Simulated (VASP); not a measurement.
# NaSe (P1) in VASP: a series of runs

NaSe is run at these levels: PBEsol; tasks: single point.

Everything below comes from runs of VASP 6.6.1. Logs are shortened: lines on timing, memory, paths and dates and some standing lists are left out, and cuts for length are marked.

## 1. The cell of the first run

The typed cell holds 16 atoms: a = 4.664 Å, b = 8.078 Å, c = 10.797 Å, α = 90.00°, β = 90.00°, γ = 90.00°.

## 2. Single point, PBEsol

INCAR reads:

```
  ALGO = Normal
  EDIFF = 1E-6
  ENCUT = 520
  GGA = PS
  ISIF = 2
  ISMEAR = -1
  LASPH = T
  LCHARG = T
  LELF = T
  LREAL = Auto
  LVHAR = T
  LWAVE = F
  NBANDS = 66
  NELM = 100
  PREC = Accurate
  SIGMA = 0.0388
```

KPOINTS reads:

```
Automatic mesh
0
Gamma
  4 2 1
  0.5 0.5 0
```

POSCAR reads:

```
NaSe
1.0
   -2.3319868006     -4.0391196213      0.0000000000
   -6.9959604019      4.0391196213      0.0000000000
    0.0000000000      0.0000000000    -10.7972019461
Na Se
8 8
Direct
    0.5223330912      0.5077707594     -0.0056704506
    0.0369584413     -0.0147783280      0.0098433835
    0.4793995372      0.4893420503      0.4959132030
   -0.0080244010     -0.0107891124      0.5125799284
   -0.0027071479      0.6650180627      0.7250227456
    0.5196452927      0.1617725046      0.7395731820
   -0.0448745817      0.3322105613      0.2533899999
    0.5215502890      0.8439834234      0.2502192710
    0.0058639178      0.6717711581      0.3601218185
    0.4888876440      0.1820952941      0.3830160833
    0.0239730126      0.3279843108      0.8702738957
    0.5019681032      0.8248654477      0.8545235188
    0.0278013771      0.3343959115      0.6381718184
    0.4928012941      0.8065914560      0.6180737411
    0.0191910011      0.6703749834      0.1296108017
    0.4324453180      0.1893361526      0.1517771000
```

Potentials or basis: VASP PAW PBE potentials, release 64 (Na_pv, Se).

Run with:

```sh
> cat potpaw_PBE.64/Na_pv/POTCAR potpaw_PBE.64/Se/POTCAR > POTCAR
> mpirun -np 1 vasp_std > vasp.out
```

OUTCAR:

```text
EDIFF = 1E-6
   ENCUT = 520
   GGA = PS
   ISIF = 2
   ISMEAR = -1
   LASPH = T
   LREAL = Auto
   NELM = 100
   PREC = Accurate

 ion  position               nearest neighbor table
   1  0.522  0.508  0.994-
   2  0.037  0.985  0.010-
   3  0.479  0.489  0.496-  10 2.77
   4  0.992  0.989  0.513-
   5  0.997  0.665  0.725-
   6  0.520  0.162  0.740-
   7  0.955  0.332  0.253-  16 2.74
   8  0.522  0.844  0.250-
   9  0.006  0.672  0.360-  15 2.49
  10  0.489  0.182  0.383-  16 2.51   3 2.77
  11  0.024  0.328  0.870-  13 2.51
  12  0.502  0.825  0.855-  14 2.56
  13  0.028  0.334  0.638-  11 2.51
  14  0.493  0.807  0.618-  12 2.56
  15  0.019  0.670  0.130-   9 2.49
  16  0.432  0.189  0.152-  10 2.51   7 2.74

  LATTYP: Found a simple orthorhombic cell.
 ALAT       =     4.6639736013
 B/A-ratio  =     1.7320508076
 C/A-ratio  =     2.3150220969

  Lattice vectors:

 A1 = (  -2.3319868006,  -4.0391196213,   0.0000000000)
 A2 = (  -6.9959604019,   4.0391196213,   0.0000000000)
 A3 = (   0.0000000000,   0.0000000000, -10.7972019461)

Analysis of symmetry for initial positions (statically):
=====================================================================
 Subroutine PRICEL returns:
 Original cell was already a primitive cell.

 Routine SETGRP: Setting up the symmetry group for a
 simple orthorhombic supercell.

 Subroutine GETGRP returns: Found  1 space group operations
 (whereof  1 operations were pure point group operations)
 out of a pool of  8 trial point group operations.

The static configuration has the point symmetry C_1 .

Analysis of symmetry for dynamics (positions and initial velocities):
=====================================================================
 Subroutine PRICEL returns:
 Original cell was already a primitive cell.

 Routine SETGRP: Setting up the symmetry group for a
 simple orthorhombic supercell.

 Subroutine GETGRP returns: Found  1 space group operations
 (whereof  1 operations were pure point group operations)
 out of a pool of  8 trial point group operations.

The dynamic configuration has the point symmetry C_1 .

 Subroutine INISYM returns: Found  1 space group operations
 (whereof  1 operations are pure point group operations),
 and found     1 'primitive' translations

----------------------------------------------------------------------------------------

                                     Primitive cell

  volume of cell :     406.8029

  direct lattice vectors                    reciprocal lattice vectors
    -2.331986801 -4.039119621  0.000000000    -0.107204723 -0.185684028  0.000000000
    -6.995960402  4.039119621  0.000000000    -0.107204723  0.061894676  0.000000000
     0.000000000  0.000000000-10.797201946     0.000000000  0.000000000 -0.092616588

  length of vectors
     4.663973601  8.078239243 10.797201946     0.214409447  0.123789352  0.092616588

  position of ions in fractional coordinates (direct lattice)
     0.522333091  0.507770759  0.994329549
     0.036958441  0.985221672  0.009843383
     0.479399537  0.489342050  0.495913203
     0.991975599  0.989210888  0.512579928
     0.997292852  0.665018063  0.725022746
     0.519645293  0.161772505  0.739573182
[... 8 lines left out ...]
     0.019191001  0.670374983  0.129610802
     0.432445318  0.189336153  0.151777100

  ion indices of the primitive-cell ions
   primitive index   ion index
                 1           1
                 2           2
                 3           3
                 4           4
                 5           5
                 6           6
[... 8 lines left out ...]
                15          15
                16          16

----------------------------------------------------------------------------------------

 KPOINTS: Automatic mesh

Automatic generation of k-mesh.
 Grid dimensions read from file:
 generate k-points for:    4    2    1

 Generating k-lattice:

  Cartesian coordinates                     Fractional coordinates (reciprocal lattice)
    -0.026801181 -0.046421007  0.000000000     0.250000000  0.000000000  0.000000000
    -0.053602362  0.030947338  0.000000000     0.000000000  0.500000000  0.000000000
     0.000000000  0.000000000 -0.092616588     0.000000000  0.000000000  1.000000000

  Length of vectors
     0.053602362  0.061894676  0.092616588

  Shift w.r.t. Gamma in fractional coordinates (k-lattice)
     0.500000000  0.500000000  0.000000000

 Subroutine IBZKPT returns following result:
 ===========================================

 Found      4 irreducible k-points:

 Following reciprocal coordinates:
            Coordinates               Weight
  0.125000  0.250000  0.000000      2.000000
  0.125000 -0.250000  0.000000      2.000000
  0.375000  0.250000  0.000000      2.000000
  0.375000 -0.250000  0.000000      2.000000
   k-points           NKPTS =      4   k-points in BZ     NKDIM =      4   number of bands    NBANDS=     66
   number of dos      NEDOS =    301   number of ions     NIONS =     16
   total plane-waves  NPLWV = 172800
   dimension x,y,z NGX =    36 NGY =   60 NGZ =   80
   dimension x,y,z NGXF=    72 NGYF=  120 NGZF=  160
   ions per type =               8   8
   NGX,Y,Z   is equivalent  to a cutoff of  12.83, 12.35, 12.32 a.u.
   NGXF,Y,Z  is equivalent  to a cutoff of  25.66, 24.70, 24.64 a.u.
 SYSTEM =  unknown system
   PREC   = accura    normal or accurate (medium, high low for compatibility)
   ISTART =      0    job   : 0-new  1-cont  2-samecut
   ICHARG =      2    charge: 1-file 2-atom 10-const
   ISPIN  =      1    spin polarized calculation?
   LNONCOLLINEAR =      F non collinear calculations
   LSORBIT =      F    spin-orbit coupling
   LASPH  =      T    aspherical Exc in radial PAW
   ENCUT  =  520.0 eV  38.22 Ry    6.18 a.u.   8.67 15.02 20.08*2*pi/ulx,y,z
   NELM   =    100;   NELMIN=  2; NELMDL= -5     # of ELM steps
   EDIFF  = 0.1E-05   stopping-criterion for ELM
   LREAL  =      T    real-space projection
   EDIFFG = 0.1E-04   stopping-criterion for IOM
   NSW    =      0    number of steps for IOM
   IBRION =     -1    ionic relax: 0-MD 1-quasi-New 2-CG
   NFREE  =      0    steps in history (QN), initial steepest desc. (CG)
   ISIF   =      2    stress and relaxation
   ISYM   =      2    0-nonsym 1-usesym 2-fastsym
   POTIM  = 0.5000    time-step for ionic-motion
   TEBEG  =    0.0;   TEEND  =   0.0 temperature during run
   PSTRESS=    0.0 pullay stress
   NELECT =     104.0000    total number of electrons
   NUPDOWN=      -1.0000    fix difference up-down
   EMIN   =  10.00;   EMAX   =-10.00  energy-range for DOS
   EFERMI =   0.00;   METHOD = LEGACY
   ISMEAR =    -1;   SIGMA  =   0.04  broadening in eV -4-tet -1-fermi 0-gaus
   EFERMI_NEDOS =   21; number of points for ismear=-14 and -15
   IALGO  =     38    algorithm
   IMIX   =      4    mixing-type and parameters
     AMIX     =   0.40;   BMIX     =  1.00
     AMIX_MAG =   1.60;   BMIX_MAG =  1.00
  volume/ion in A,a.u.               =      25.43       171.58
  Fermi-wavevector in a.u.,A,eV,Ry     =   1.039022  1.963466 14.688388  1.079566
  Thomas-Fermi vector in A             =   2.173533
   LORBIT       =      0    0 simple, 1 ext, 2 COOP (PROOUT), +10 PAW based schemes
   GGA     = PS    functional components
   LHFCALC =     F    Hartree Fock is set to
   AEXX    =    0.0000 exact exchange contribution
   IVDW    =     0    specifies the selected vdW correction
   LEPSILON=     F    determine dielectric tensor
   LRPA    =     F    only Hartree local field effects (RPA)
 non-spin polarized calculation
  energy-cutoff  :      520.00
  volume of cell :      406.80
 maximum number of plane-waves:     10971
 NGX is ok and might be reduce to    36
   NGX = 17   NGY = 31   NGZ = 41

 number of electron     103.9999965 magnetization

 Free energy of the ion-electron system (eV)
  ---------------------------------------------------
  ext. energy  EPLUGINS =         0.00000000
  ---------------------------------------------------
  free energy    TOTEN  =       -54.82075638 eV

  energy without entropy =      -54.82072092  energy(sigma->0) =      -54.82073865

 E-fermi :   1.6631     XC(G=0):  -8.3145

 val. band max:        1.2836047899   @ k =   0.1250   0.2500   0.0000
 cond. band min:       2.0410291896   @ k =   0.1250   0.2500   0.0000
 fundamental gap:      0.7574243996
 Fermi energy:         1.6631451620

 k-point     1 :       0.1250    0.2500    0.0000
  band No.  band energies     occupation
      1     -21.9702      2.00000
      2     -21.9620      2.00000
      3     -21.9603      2.00000
      4     -21.9212      2.00000
      5     -21.9115      2.00000
      6     -21.9061      2.00000
[... 56 lines left out ...]
     63       6.6867      0.00000
     64       6.7881      0.00000

 k-point     2 :       0.1250   -0.2500    0.0000
  band No.  band energies     occupation
      1     -21.9702      2.00000
      2     -21.9620      2.00000
      3     -21.9603      2.00000
      4     -21.9212      2.00000
      5     -21.9116      2.00000
      6     -21.9061      2.00000
[... 56 lines left out ...]
     63       6.6880      0.00000
     64       6.7933      0.00000

 k-point     3 :       0.3750    0.2500    0.0000
  band No.  band energies     occupation
      1     -21.9729      2.00000
      2     -21.9616      2.00000
      3     -21.9604      2.00000
      4     -21.9224      2.00000
      5     -21.9133      2.00000
      6     -21.9061      2.00000
[... 56 lines left out ...]
     63       6.8863      0.00000
     64       7.0182      0.00000

 k-point     4 :       0.3750   -0.2500    0.0000
  band No.  band energies     occupation
      1     -21.9729      2.00000
      2     -21.9616      2.00000
      3     -21.9604      2.00000
      4     -21.9223      2.00000
      5     -21.9134      2.00000
      6     -21.9060      2.00000
[... 56 lines left out ...]
     63       7.0397      0.00000
     64       7.1009      0.00000
 [bands above 64 left out]

------------------------ aborting loop because EDIFF is reached ----------------------------------------

  FORCE on cell =-STRESS in cart. coord.  units (eV):
  Direction    XX          YY          ZZ          XY          YZ          ZX
  --------------------------------------------------------------------------------------
  -------------------------------------------------------------------------------------
  Total        0.2809059      0.2879908     -6.4363117     -0.3364458     -0.7864022     -0.2147449
  in kB        1.1063369      1.1342406    -25.3491634     -1.3250785     -3.0972144     -0.8457645
  external PRESSURE =      -7.7028620 kB  Pullay stress =       0.0000000 kB

 VOLUME and BASIS-vectors are now :
 -----------------------------------------------------------------------------
  energy-cutoff  :      520.00
  volume of cell :      406.80
      direct lattice vectors                 reciprocal lattice vectors
    -2.331986801 -4.039119621  0.000000000    -0.107204723 -0.185684028  0.000000000
    -6.995960402  4.039119621  0.000000000    -0.107204723  0.061894676  0.000000000
     0.000000000  0.000000000-10.797201946     0.000000000  0.000000000 -0.092616588

 POSITION                                       TOTAL-FORCE (eV/Angst)
 -----------------------------------------------------------------------------------
     -4.77042     -0.05882    -10.73598         0.102899      0.000245      0.021639
     -6.97876      3.83015     -0.10628        -0.055929      0.290071      0.291740
     -4.54137      0.04016     -5.35448        -0.290995     -0.059993      0.008895
     -9.23375     -0.01117     -5.53443        -0.187621      0.026000      0.202649
     -6.97811     -1.34210     -7.82822         0.091879     -0.023240     -0.376791
     -2.34356     -1.44549     -7.98532         0.041218     -0.076772     -0.190567
[... 8 lines left out ...]
     -4.73467      2.63021     -1.39943         0.068737      0.013104     -0.272396
     -2.33304     -0.98195     -1.63877        -0.059774     -0.575924     -0.023427
 -----------------------------------------------------------------------------------
    total drift:                                0.000026     -0.009831      0.000049

  FREE ENERGIE OF THE ION-ELECTRON SYSTEM (eV)
  ---------------------------------------------------
  free  energy   TOTEN  =       -54.8207563825 eV

  energy  without entropy=      -54.8207209224  energy(sigma->0) =      -54.82073865
```

Run time: 4.2 min. Hardware: 1 thread of AMD EPYC 7R13, shared host; peak memory 0.39 GiB.

Results:

- Free energy: -54.8208 eV
- Pressure: -0.8 GPa
- Largest force: 0.710 eV/Å
- Band gap on the k mesh: 0.76 eV

Forces on the atoms (eV/Å):
```
Na   0.103  0.000  0.022
Na  -0.056  0.290  0.292
Na  -0.291 -0.060  0.009
Na  -0.188  0.026  0.203
Na   0.092 -0.023 -0.377
Na   0.041 -0.077 -0.191
Na  -0.181  0.154 -0.069
Na  -0.003  0.128 -0.036
Se  -0.024 -0.007  0.161
Se   0.504  0.003  0.439
Se  -0.032  0.061  0.216
Se  -0.004 -0.079  0.427
Se   0.477 -0.040 -0.278
Se  -0.446  0.187 -0.520
Se   0.069  0.013 -0.272
Se  -0.060 -0.576 -0.023
```

Caveat: the k points lie up to 0.58 Å⁻¹ apart; the atoms stand as in a frame of molecular dynamics; the PAW data sets were made with another functional, which shifts forces and pressure a little; a shifted mesh leaves out Γ, where band edges can lie.

## 3. Single point, PBEsol

INCAR reads:

```
SYSTEM = NaSe
ALGO = Normal ; EDIFF = 1E-7
ENCUT = 520 ; GGA = PS
ISIF = 2 ; ISMEAR = -1
LASPH = .TRUE. ; LCHARG = .TRUE.
LELF = .TRUE. ; LREAL = Auto
LVHAR = .TRUE. ; LWAVE = .FALSE.
NBANDS = 66 ; NELM = 100
PREC = Accurate ; SIGMA = 0.0388
```

KPOINTS is that of step 2.

POSCAR reads:

```
NaSe
1.0
   -2.3319868006     -4.0391196213      0.0000000000
   -6.9959604019      4.0391196213      0.0000000000
    0.0000000000      0.0000000000    -10.7972019461
Na Se
8 8
Direct
    0.5253243634      0.4952987609     -0.0070401573
   -0.0172030879      0.0058145518     -0.0214314784
    0.5363299572      0.5021987572      0.4874454536
   -0.0114846252      0.0083642547      0.4920352538
    0.0109582641      0.6406241910      0.7628837583
    0.5654039485      0.1396312156      0.7590157192
   -0.0709951538      0.3605174439      0.2592273456
    0.5000301120      0.8623179710      0.2518127394
    0.0153468428      0.6849779144      0.3552008214
    0.4455562589      0.1711420043      0.3833447796
    0.0407028638      0.3257644881      0.8733148687
    0.5114230279      0.8122826493      0.8390448790
    0.0293640684      0.3072540804      0.6470232783
    0.4879397550      0.8249243278      0.6179046232
    0.0307519893      0.6758398412      0.1290062006
    0.4277467912      0.1935155506      0.1598333539
```

Potentials or basis: VASP PAW PBE potentials, release 64 (Na_pv, Se).

Run with:

```sh
> cat potpaw_PBE.64/Na_pv/POTCAR potpaw_PBE.64/Se/POTCAR > POTCAR
> mpirun -np 1 vasp_std > vasp.out
```

It took 4.3 min on 1 thread of AMD EPYC 7R13, shared host; peak memory 0.39 GiB.

It converged, with:

```
Free energy            : -54.6896 eV
Pressure               : 0.2 GPa
Largest force          : 0.965 eV/Å
Band gap on the k mesh : 0.88 eV
```

Forces on the atoms (eV/Å):
```
Na  -0.081  0.018 -0.199
Na   0.157 -0.248 -0.383
Na   0.061  0.179 -0.254
Na   0.348  0.077 -0.217
Na  -0.098  0.063  0.362
Na  -0.050  0.470  0.239
Na   0.112 -0.232  0.129
Na   0.124 -0.250  0.136
Se   0.011  0.065 -0.239
Se  -0.413 -0.057 -0.215
Se   0.143 -0.035 -0.281
Se  -0.039  0.029 -0.964
Se  -0.334 -0.101  0.290
Se   0.053 -0.094  0.562
Se  -0.031  0.235  0.345
Se   0.038 -0.118  0.688
```

Stress tensor (GPa, compression positive):
```
 0.62 -0.19 -0.15
-0.19 -0.38 -0.10
-0.15 -0.10  0.24
```

Levels at points of the mesh, in eV from the valence-band top:
```csv
k point,band 49,band 50,band 51,band 52,band 53,band 54,band 55,band 56
"(0.12, 0.25, 0.00)",-0.76,-0.53,-0.23,0.00,0.88,1.50,2.46,2.62
```

Caveat: the k points lie up to 0.58 Å⁻¹ apart; the atoms stand as in a frame of molecular dynamics; the PAW data sets were made with another functional, which shifts forces and pressure a little; a shifted mesh leaves out Γ, where band edges can lie.

## 4. Single point, PBEsol

INCAR reads:

```
  PREC = Accurate
  ENCUT = 520
  EDIFF = 1E-6
  ISMEAR = -1
  SIGMA = 0.0388
  LREAL = Auto
  LASPH = True
  NELM = 100
  ALGO = Normal
  ISIF = 2
  LWAVE = False
  LCHARG = True
  GGA = PS
  LELF = True
  LVHAR = True
  NBANDS = 66
```

KPOINTS is that of step 3.

POSCAR reads:

```
NaSe
1.0
   -2.3319868006     -4.0391196213      0.0000000000
   -6.9959604019      4.0391196213      0.0000000000
    0.0000000000      0.0000000000    -10.7972019461
Na Se
8 8
Direct
    0.5297551002      0.4993457507      0.0182523214
   -0.0217185140     -0.0121859912      0.0024221090
    0.5246456473      0.4946403463      0.5136150113
   -0.0652283762     -0.0088703029      0.5003511120
    0.0178913458      0.6471492630      0.7433443442
    0.5108471401      0.1623234191      0.7496696867
   -0.0436540984      0.3339979998      0.2503393947
    0.5264436601      0.8401850490      0.2334979018
    0.0165699858      0.6975413998      0.3528780900
    0.4292884544      0.1799266889      0.3785739139
    0.0441233591      0.3144495941      0.8817251032
    0.5179529479      0.8070916983      0.8542574313
    0.0471452054      0.3004625359      0.6466858761
    0.4878627352      0.8420208524      0.6181823803
    0.0159021640      0.6890092405      0.1217014377
    0.4472738205      0.1821365876      0.1426502910
```

Run with:

```sh
> cat potpaw_PBE.64/Na_pv/POTCAR potpaw_PBE.64/Se/POTCAR > POTCAR
> mpirun -np 1 vasp_std > vasp.out
```

It took 4 min on 1 thread of AMD EPYC 7R13, shared host; peak memory 0.39 GiB.

The run converged. Its results:

```yaml
Free_energy: -54.6659 eV
Pressure: -0.9 GPa
Largest_force: 1.030 eV/Å
Band_gap_on_the_k_mesh: 0.70 eV
```

Forces in eV/Å, atoms in the order of the input:
```
Na   0.068  0.076  0.291
Na  -0.351  0.108  0.275
Na  -0.087  0.067  0.153
Na  -0.466 -0.198  0.151
Na   0.012  0.028 -0.081
Na   0.022 -0.597 -0.274
Na  -0.162  0.214 -0.128
Na  -0.069  0.319 -0.207
Se   0.343 -0.202  0.151
Se  -0.016 -0.274  0.377
Se   0.051  0.138  0.373
Se  -0.212  0.200  0.471
Se  -0.269  0.720 -0.083
Se   0.666 -0.125 -0.776
Se   0.411 -0.327 -0.334
Se   0.059 -0.146 -0.359
```

Stress tensor (GPa, compression positive):
```
 0.02 -0.01 -0.09
-0.01  0.28  0.00
-0.09  0.00 -2.95
```

Levels at points of the mesh, in eV from the valence-band top:
```csv
k point,band 50,band 51,band 52,band 53,band 54,band 55
"(0.12, 0.25, 0.00)",-0.57,-0.23,0.00,0.70,1.25,2.21
```

Caveat: the k points lie up to 0.58 Å⁻¹ apart; the atoms stand as in a frame of molecular dynamics; the PAW data sets were made with another functional, which shifts forces and pressure a little; a shifted mesh leaves out Γ, where band edges can lie. A k mesh can miss the band edges.

## 5. Summary

| cell | gap on the mesh (eV) | pressure (GPa) | largest force (eV/Å) |
| --- | --- | --- | --- |
| as given, atomic positions A | 0.76 | -0.8 | 0.71 |
| as given, atomic positions B | 0.88 | 0.2 | 0.97 |
| as given, atomic positions C | 0.70 | -0.9 | 1.03 |

Alike in all rows: task single point; level PBEsol; potentials or basis VASP PAW PBE potentials, release 64 (Na_pv, Se); no spin polarisation; k mesh 4 × 2 × 1, shifted; cutoff (eV) 520; smearing fermi-dirac 0.0388 eV.

Caveats: all runs use coarse meshes; the atoms stand as in a frame of molecular dynamics; the PAW data sets were made with another functional, which shifts forces and pressure a little; a shifted mesh leaves out Γ, where band edges can lie.

Total energies depend on the potentials used, so only differences within one code and one set of settings carry meaning.
